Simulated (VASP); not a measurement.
# Sb2Os (Pnnm) in VASP: single point with LDA

Aim: the single point of Sb2Os with LDA.

All numbers are computed with VASP 6.6.1; they aren't measurements. Logs are shortened: lines on timing, memory, paths and dates and some standing lists are left out, and cuts for length are marked.

## (1) The cell of the first run

The structure is orthorhombic, space group Pnnm (No. 58). Conventional cell: a = 5.938 Å, b = 6.696 Å, c = 3.204 Å, α = 90.00°, β = 90.00°, γ = 90.00°. Sb (site symmetry m) has 3 Os at 2.63 to 2.66 Å and 3 Sb at 2.86 to 3.20 Å within 3.5 Å. Within 3.5 Å of Os (site symmetry 2/m) lie 6 Sb at 2.63 to 2.66 Å and 2 Os at 3.20 Å.

## (2) Single point, LDA

The input, INCAR:

```
PREC     = Accurate       # precision mode
ENCUT    = 520            # plane-wave cutoff, eV
EDIFF    = 1E-7           # SCF threshold, eV
ISMEAR   = 0              # smearing method
SIGMA    = 0.01           # smearing width, eV
LREAL    = F              # projectors in reciprocal space
LASPH    = T              # aspherical terms in the spheres
NELM     = 100            # most SCF steps
ALGO     = Normal         # electronic algorithm
ISIF     = 2              # what is computed and relaxed
LWAVE    = F              # write WAVECAR
LCHARG   = F              # write CHGCAR
GGA      = CA             # functional
NBANDS   = 27             # bands
LUSENCCL = F
```

The input, KPOINTS:

```
regular mesh
0
Gamma
  4 4 6
```

The input, POSCAR:

```
Sb2Os
1.0
    5.9381000000      0.0000000000      0.0000000000
    0.0000000000      6.6961000000      0.0000000000
    0.0000000000      0.0000000000      3.2044000000
Sb Os
4 2
Direct
    0.1804500000      0.3588900000      0.0000000000
    0.8195500000      0.6411100000      0.0000000000
    0.6804500000      0.1411100000      0.5000000000
    0.3195500000      0.8588900000      0.5000000000
    0.0000000000      0.0000000000      0.0000000000
    0.5000000000      0.5000000000      0.5000000000
```

Potentials or basis: VASP PAW LDA potentials, release 64 (Sb, Os).

Launch:

```sh
$ cat potpaw_LDA.64/Sb/POTCAR potpaw_LDA.64/Os/POTCAR > POTCAR
$ mpirun -np 1 vasp_std > vasp.out
```

OUTCAR:

```text
PREC = Accurate
   ENCUT = 520
   EDIFF = 1E-7
   ISMEAR = 0
   LREAL = F
   LASPH = T
   NELM = 100
   ISIF = 2
   GGA = CA

 ion  position               nearest neighbor table
   1  0.180  0.359  0.000-   5 2.63   6 2.66   6 2.66   2 2.86   3 3.68   3 3.68   3 3.68   3 3.68

   2  0.820  0.641  0.000-   5 2.63   6 2.66   6 2.66   1 2.86   4 3.68   4 3.68   4 3.68   4 3.68

   3  0.680  0.141  0.500-   6 2.63   5 2.66   5 2.66   4 2.86   1 3.68   1 3.68   1 3.68   1 3.68

   4  0.320  0.859  0.500-   6 2.63   5 2.66   5 2.66   3 2.86   2 3.68   2 3.68   2 3.68   2 3.68

   5  0.000  0.000  0.000-   1 2.63   2 2.63   3 2.66   4 2.66   3 2.66   4 2.66
   6  0.500  0.500  0.500-   3 2.63   4 2.63   1 2.66   2 2.66   1 2.66   2 2.66

  LATTYP: Found a simple orthorhombic cell.
 ALAT       =     3.2044000000
 B/A-ratio  =     1.8531082262
 C/A-ratio  =     2.0896579703

  Lattice vectors:

 A1 = (   0.0000000000,   0.0000000000,   3.2044000000)
 A2 = (   5.9381000000,   0.0000000000,   0.0000000000)
 A3 = (   0.0000000000,   6.6961000000,   0.0000000000)

Analysis of symmetry for initial positions (statically):
=====================================================================
 Subroutine PRICEL returns:
 Original cell was already a primitive cell.

 Routine SETGRP: Setting up the symmetry group for a
 simple orthorhombic supercell.

 Subroutine GETGRP returns: Found  8 space group operations
 (whereof  4 operations were pure point group operations)
 out of a pool of  8 trial point group operations.

The static configuration has the point symmetry C_2h.
 The point group associated with its full space group is D_2h.

Analysis of symmetry for dynamics (positions and initial velocities):
=====================================================================
 Subroutine PRICEL returns:
 Original cell was already a primitive cell.

 Routine SETGRP: Setting up the symmetry group for a
 simple orthorhombic supercell.

 Subroutine GETGRP returns: Found  8 space group operations
 (whereof  4 operations were pure point group operations)
 out of a pool of  8 trial point group operations.

The dynamic configuration has the point symmetry C_2h.
 The point group associated with its full space group is D_2h.

 Subroutine INISYM returns: Found  8 space group operations
 (whereof  4 operations are pure point group operations),
 and found     1 'primitive' translations

----------------------------------------------------------------------------------------

                                     Primitive cell

  volume of cell :     127.4137

  direct lattice vectors                    reciprocal lattice vectors
     5.938100000  0.000000000  0.000000000     0.168404035  0.000000000  0.000000000
     0.000000000  6.696100000  0.000000000     0.000000000  0.149340661  0.000000000
     0.000000000  0.000000000  3.204400000     0.000000000  0.000000000  0.312070903

  length of vectors
     5.938100000  6.696100000  3.204400000     0.168404035  0.149340661  0.312070903

  position of ions in fractional coordinates (direct lattice)
     0.180450000  0.358890000  0.000000000
     0.819550000  0.641110000  0.000000000
     0.680450000  0.141110000  0.500000000
     0.319550000  0.858890000  0.500000000
     0.000000000  0.000000000  0.000000000
     0.500000000  0.500000000  0.500000000

  ion indices of the primitive-cell ions
   primitive index   ion index
                 1           1
                 2           2
                 3           3
                 4           4
                 5           5
                 6           6

----------------------------------------------------------------------------------------

 KPOINTS: regular mesh

Automatic generation of k-mesh.
 Grid dimensions read from file:
 generate k-points for:    4    4    6

 Generating k-lattice:

  Cartesian coordinates                     Fractional coordinates (reciprocal lattice)
     0.042101009  0.000000000  0.000000000     0.250000000  0.000000000  0.000000000
     0.000000000  0.037335165  0.000000000     0.000000000  0.250000000  0.000000000
     0.000000000  0.000000000  0.052011817     0.000000000  0.000000000  0.166666667

  Length of vectors
     0.042101009  0.037335165  0.052011817

  Shift w.r.t. Gamma in fractional coordinates (k-lattice)
     0.000000000  0.000000000  0.000000000

 Subroutine IBZKPT returns following result:
 ===========================================

 Found     36 irreducible k-points:

 Following reciprocal coordinates:
            Coordinates               Weight
  0.000000  0.000000  0.000000      1.000000
  0.250000  0.000000  0.000000      2.000000
  0.500000  0.000000  0.000000      1.000000
  0.000000  0.250000  0.000000      2.000000
  0.250000  0.250000  0.000000      4.000000
  0.500000  0.250000  0.000000      2.000000
[... 16 lines left out ...]
  0.250000  0.250000  0.333333      8.000000
  0.500000  0.250000  0.333333      4.000000
 [... further k-points ...]
   k-points           NKPTS =     36   k-points in BZ     NKDIM =     36   number of bands    NBANDS=     27
   number of dos      NEDOS =    301   number of ions     NIONS =      6
   total plane-waves  NPLWV =  57600
   dimension x,y,z NGX =    48 NGY =   50 NGZ =   24
   dimension x,y,z NGXF=    96 NGYF=  100 NGZF=   48
   ions per type =               4   2
   NGX,Y,Z   is equivalent  to a cutoff of  13.44, 12.41, 12.45 a.u.
   NGXF,Y,Z  is equivalent  to a cutoff of  26.88, 24.83, 24.90 a.u.
 SYSTEM =  unknown system
   PREC   = accura    normal or accurate (medium, high low for compatibility)
   ISTART =      0    job   : 0-new  1-cont  2-samecut
   ICHARG =      2    charge: 1-file 2-atom 10-const
   ISPIN  =      1    spin polarized calculation?
   LNONCOLLINEAR =      F non collinear calculations
   LSORBIT =      F    spin-orbit coupling
   LASPH  =      T    aspherical Exc in radial PAW
   ENCUT  =  520.0 eV  38.22 Ry    6.18 a.u.  11.04 12.45  5.96*2*pi/ulx,y,z
   NELM   =    100;   NELMIN=  2; NELMDL= -5     # of ELM steps
   EDIFF  = 0.1E-06   stopping-criterion for ELM
   LREAL  =      F    real-space projection
   EDIFFG = 0.1E-05   stopping-criterion for IOM
   NSW    =      0    number of steps for IOM
   IBRION =     -1    ionic relax: 0-MD 1-quasi-New 2-CG
   NFREE  =      0    steps in history (QN), initial steepest desc. (CG)
   ISIF   =      2    stress and relaxation
   ISYM   =      2    0-nonsym 1-usesym 2-fastsym
   POTIM  = 0.5000    time-step for ionic-motion
   TEBEG  =    0.0;   TEEND  =   0.0 temperature during run
   PSTRESS=    0.0 pullay stress
   NELECT =      36.0000    total number of electrons
   NUPDOWN=      -1.0000    fix difference up-down
   EMIN   =  10.00;   EMAX   =-10.00  energy-range for DOS
   EFERMI =   0.00;   METHOD = LEGACY
   ISMEAR =     0;   SIGMA  =   0.01  broadening in eV -4-tet -1-fermi 0-gaus
   EFERMI_NEDOS =   21; number of points for ismear=-14 and -15
   IALGO  =     38    algorithm
   IMIX   =      4    mixing-type and parameters
     AMIX     =   0.40;   BMIX     =  1.00
     AMIX_MAG =   1.60;   BMIX_MAG =  1.00
  volume/ion in A,a.u.               =      21.24       143.31
  Fermi-wavevector in a.u.,A,eV,Ry     =   1.074246  2.030030 15.701174  1.154004
  Thomas-Fermi vector in A             =   2.210068
   LORBIT       =      0    0 simple, 1 ext, 2 COOP (PROOUT), +10 PAW based schemes
   GGA     = CA    functional components
   LHFCALC =     F    Hartree Fock is set to
   AEXX    =    0.0000 exact exchange contribution
   IVDW    =     0    specifies the selected vdW correction
   LEPSILON=     F    determine dielectric tensor
   LRPA    =     F    only Hartree local field effects (RPA)
 non-spin polarized calculation
 Gauss-broadening in eV      SIGMA  =   0.01
  energy-cutoff  :      520.00
  volume of cell :      127.41
 maximum number of plane-waves:      3454
 NGX is ok and might be reduce to    48
   NGX = 23   NGY = 25   NGZ = 11

 number of electron      36.0000001 magnetization

 Free energy of the ion-electron system (eV)
  ---------------------------------------------------
  ext. energy  EPLUGINS =         0.00000000
  ---------------------------------------------------
  free energy    TOTEN  =       -44.86831346 eV

  energy without entropy =      -44.86831346  energy(sigma->0) =      -44.86831346

 E-fermi :   8.7920     XC(G=0): -11.4072

 val. band max:        8.6892847312   @ k =   0.5000   0.5000   0.5000
 cond. band min:       9.0967725602   @ k =   0.0000   0.0000   0.3333
 fundamental gap:      0.4074878290
 Fermi energy:         8.7919945554

 k-point     1 :       0.0000    0.0000    0.0000
  band No.  band energies     occupation
      1      -4.0269      2.00000
      2      -1.8525      2.00000
      3      -0.8088      2.00000
      4      -0.3841      2.00000
      5       2.1757      2.00000
      6       3.1948      2.00000
[... 19 lines left out ...]
     26      15.5753      0.00000
     27      15.9842      0.00000

 k-point     2 :       0.2500    0.0000    0.0000
  band No.  band energies     occupation
      1      -3.7437      2.00000
      2      -1.9559      2.00000
      3      -1.1076      2.00000
      4      -0.8485      2.00000
      5       2.8323      2.00000
      6       3.4047      2.00000
[... 19 lines left out ...]
     26      14.6829      0.00000
     27      14.9277      0.00000

 k-point     3 :       0.5000    0.0000    0.0000
  band No.  band energies     occupation
      1      -2.9325      2.00000
      2      -2.9325      2.00000
      3      -1.0498      2.00000
      4      -1.0498      2.00000
      5       2.7354      2.00000
      6       2.7354      2.00000
[... 19 lines left out ...]
     26      14.1386      0.00000
     27      14.3536      0.00000

 k-point     4 :       0.0000    0.2500    0.0000
  band No.  band energies     occupation
      1      -3.8154      2.00000
      2      -2.3780      2.00000
      3      -0.6463      2.00000
      4      -0.3909      2.00000
      5       2.4110      2.00000
      6       3.7412      2.00000
[... 19 lines left out ...]
     26      15.7141      0.00000
     27      15.9954      0.00000

 k-point     5 :       0.2500    0.2500    0.0000
  band No.  band energies     occupation
      1      -3.5372      2.00000
      2      -2.2088      2.00000
      3      -1.3611      2.00000
      4      -0.7850      2.00000
      5       3.1054      2.00000
      6       3.2660      2.00000
[... 19 lines left out ...]
     26      14.8488      0.00000
     27      15.1271      0.00000

 k-point     6 :       0.5000    0.2500    0.0000
  band No.  band energies     occupation
      1      -2.7494      2.00000
      2      -2.7494      2.00000
      3      -1.4334      2.00000
      4      -1.4334      2.00000
      5       3.0877      2.00000
      6       3.0877      2.00000
[... 444 lines left out ...]
      1      -1.6354      2.00000
      2      -1.6354      2.00000
      3       0.3138      2.00000
      4       0.3138      2.00000
      5       4.0967      2.00000
      6       4.0967      2.00000
[... 19 lines left out ...]
     26      13.1237      0.00000
     27      15.3450      0.00000

 k-point    22 :       0.0000    0.2500    0.3333
  band No.  band energies     occupation
      1      -2.1953      2.00000
      2      -0.9325      2.00000
      3       0.1795      2.00000
      4       0.3797      2.00000
      5       3.5253      2.00000
      6       4.2597      2.00000
[... 19 lines left out ...]
     26      13.5207      0.00000
     27      14.1432      0.00000

 k-point    23 :       0.2500    0.2500    0.3333
  band No.  band energies     occupation
      1      -1.9983      2.00000
      2      -1.0155      2.00000
      3      -0.0650      2.00000
      4       0.3323      2.00000
      5       3.7733      2.00000
      6       4.0901      2.00000
[... 19 lines left out ...]
     26      13.5912      0.00000
     27      13.8090      0.00000

 k-point    24 :       0.5000    0.2500    0.3333
  band No.  band energies     occupation
      1      -1.4891      2.00000
      2      -1.4891      2.00000
      3       0.0282      2.00000
      4       0.0282      2.00000
      5       3.9942      2.00000
      6       3.9942      2.00000
[... 19 lines left out ...]
     26      13.3030      0.00000
     27      14.5163      0.00000

 [... further k-points ...]
[... 5 lines left out ...]
  --------------------------------------------------------------------------------------
  -------------------------------------------------------------------------------------
  Total       -1.4338594     -2.3188985     -1.3717572      0.0000000      0.0000000      0.0000000
  in kB      -18.0302188    -29.1592370    -17.2493075      0.0000000      0.0000000      0.0000000
  external PRESSURE =     -21.4795878 kB  Pullay stress =       0.0000000 kB

 VOLUME and BASIS-vectors are now :
 -----------------------------------------------------------------------------
  energy-cutoff  :      520.00
  volume of cell :      127.41
      direct lattice vectors                 reciprocal lattice vectors
     5.938100000  0.000000000  0.000000000     0.168404035  0.000000000  0.000000000
     0.000000000  6.696100000  0.000000000     0.000000000  0.149340661  0.000000000
     0.000000000  0.000000000  3.204400000     0.000000000  0.000000000  0.312070903

 POSITION                                       TOTAL-FORCE (eV/Angst)
 -----------------------------------------------------------------------------------
      1.07153      2.40316      0.00000         0.108852     -0.162385      0.000000
      4.86657      4.29294      0.00000        -0.108852      0.162385     -0.000000
      4.04058      0.94489      1.60220         0.108852      0.162385      0.000000
      1.89752      5.75121      1.60220        -0.108852     -0.162385     -0.000000
      0.00000      0.00000      0.00000         0.000000      0.000000      0.000000
      2.96905      3.34805      1.60220         0.000000      0.000000      0.000000
 -----------------------------------------------------------------------------------
    total drift:                               -0.000000     -0.000000     -0.000000

  FREE ENERGIE OF THE ION-ELECTRON SYSTEM (eV)
  ---------------------------------------------------
  free  energy   TOTEN  =       -44.8683134590 eV

  energy  without entropy=      -44.8683134590  energy(sigma->0) =      -44.86831346
```

Wall time 1.7 min (1 × NVIDIA H100 80GB with 1 thread of AMD EPYC 7R13 (Zen 3), shared host); peak memory 1.4 GiB.

What came out:

```yaml
Free_energy: -44.8683 eV
Pressure: -2.1 GPa
Largest_force: 0.195 eV/Å
Band_gap_on_the_k_mesh: 0.41 eV (least direct gap 0.90 eV)
```

Forces on the atoms (eV/Å):
```
Sb   0.109 -0.162  0.000
Sb  -0.109  0.162  0.000
Sb   0.109  0.162  0.000
Sb  -0.109 -0.162  0.000
Os   0.000  0.000  0.000
Os   0.000  0.000  0.000
```

Levels at points of the mesh, in eV from the valence-band top:
| k point | band 15 | band 16 | band 17 | band 18 | band 19 | band 20 | band 21 | band 22 |
| --- | --- | --- | --- | --- | --- | --- | --- | --- |
| (0.00, 0.00, 0.00) | -1.16 | -0.48 | -0.46 | -0.44 | 2.16 | 2.43 | 3.43 | 3.93 |
| (0.50, 0.00, 0.00) | -0.80 | -0.80 | -0.56 | -0.56 | 2.99 | 2.99 | 4.18 | 4.18 |
| (0.00, 0.50, 0.00) | -0.61 | -0.61 | -0.43 | -0.43 | 2.52 | 2.52 | 3.03 | 3.03 |
| (0.50, 0.50, 0.00) | -0.95 | -0.95 | -0.45 | -0.45 | 1.65 | 1.65 | 4.28 | 4.28 |
| (0.00, 0.00, 0.50) | -1.38 | -1.38 | -0.62 | -0.62 | 1.01 | 1.01 | 2.01 | 2.01 |
| (0.50, 0.00, 0.50) | -1.67 | -1.67 | -0.85 | -0.85 | 1.35 | 1.35 | 2.48 | 2.48 |
| (0.00, 0.50, 0.50) | -1.71 | -1.71 | -0.39 | -0.39 | 1.01 | 1.01 | 1.39 | 1.39 |
| (0.50, 0.50, 0.50) | -1.58 | -1.58 | 0.00 | 0.00 | 1.05 | 1.05 | 2.37 | 2.37 |

Caveat: spin-orbit coupling is left out, which moves the levels of the heavy elements. A k mesh can miss the band edges.
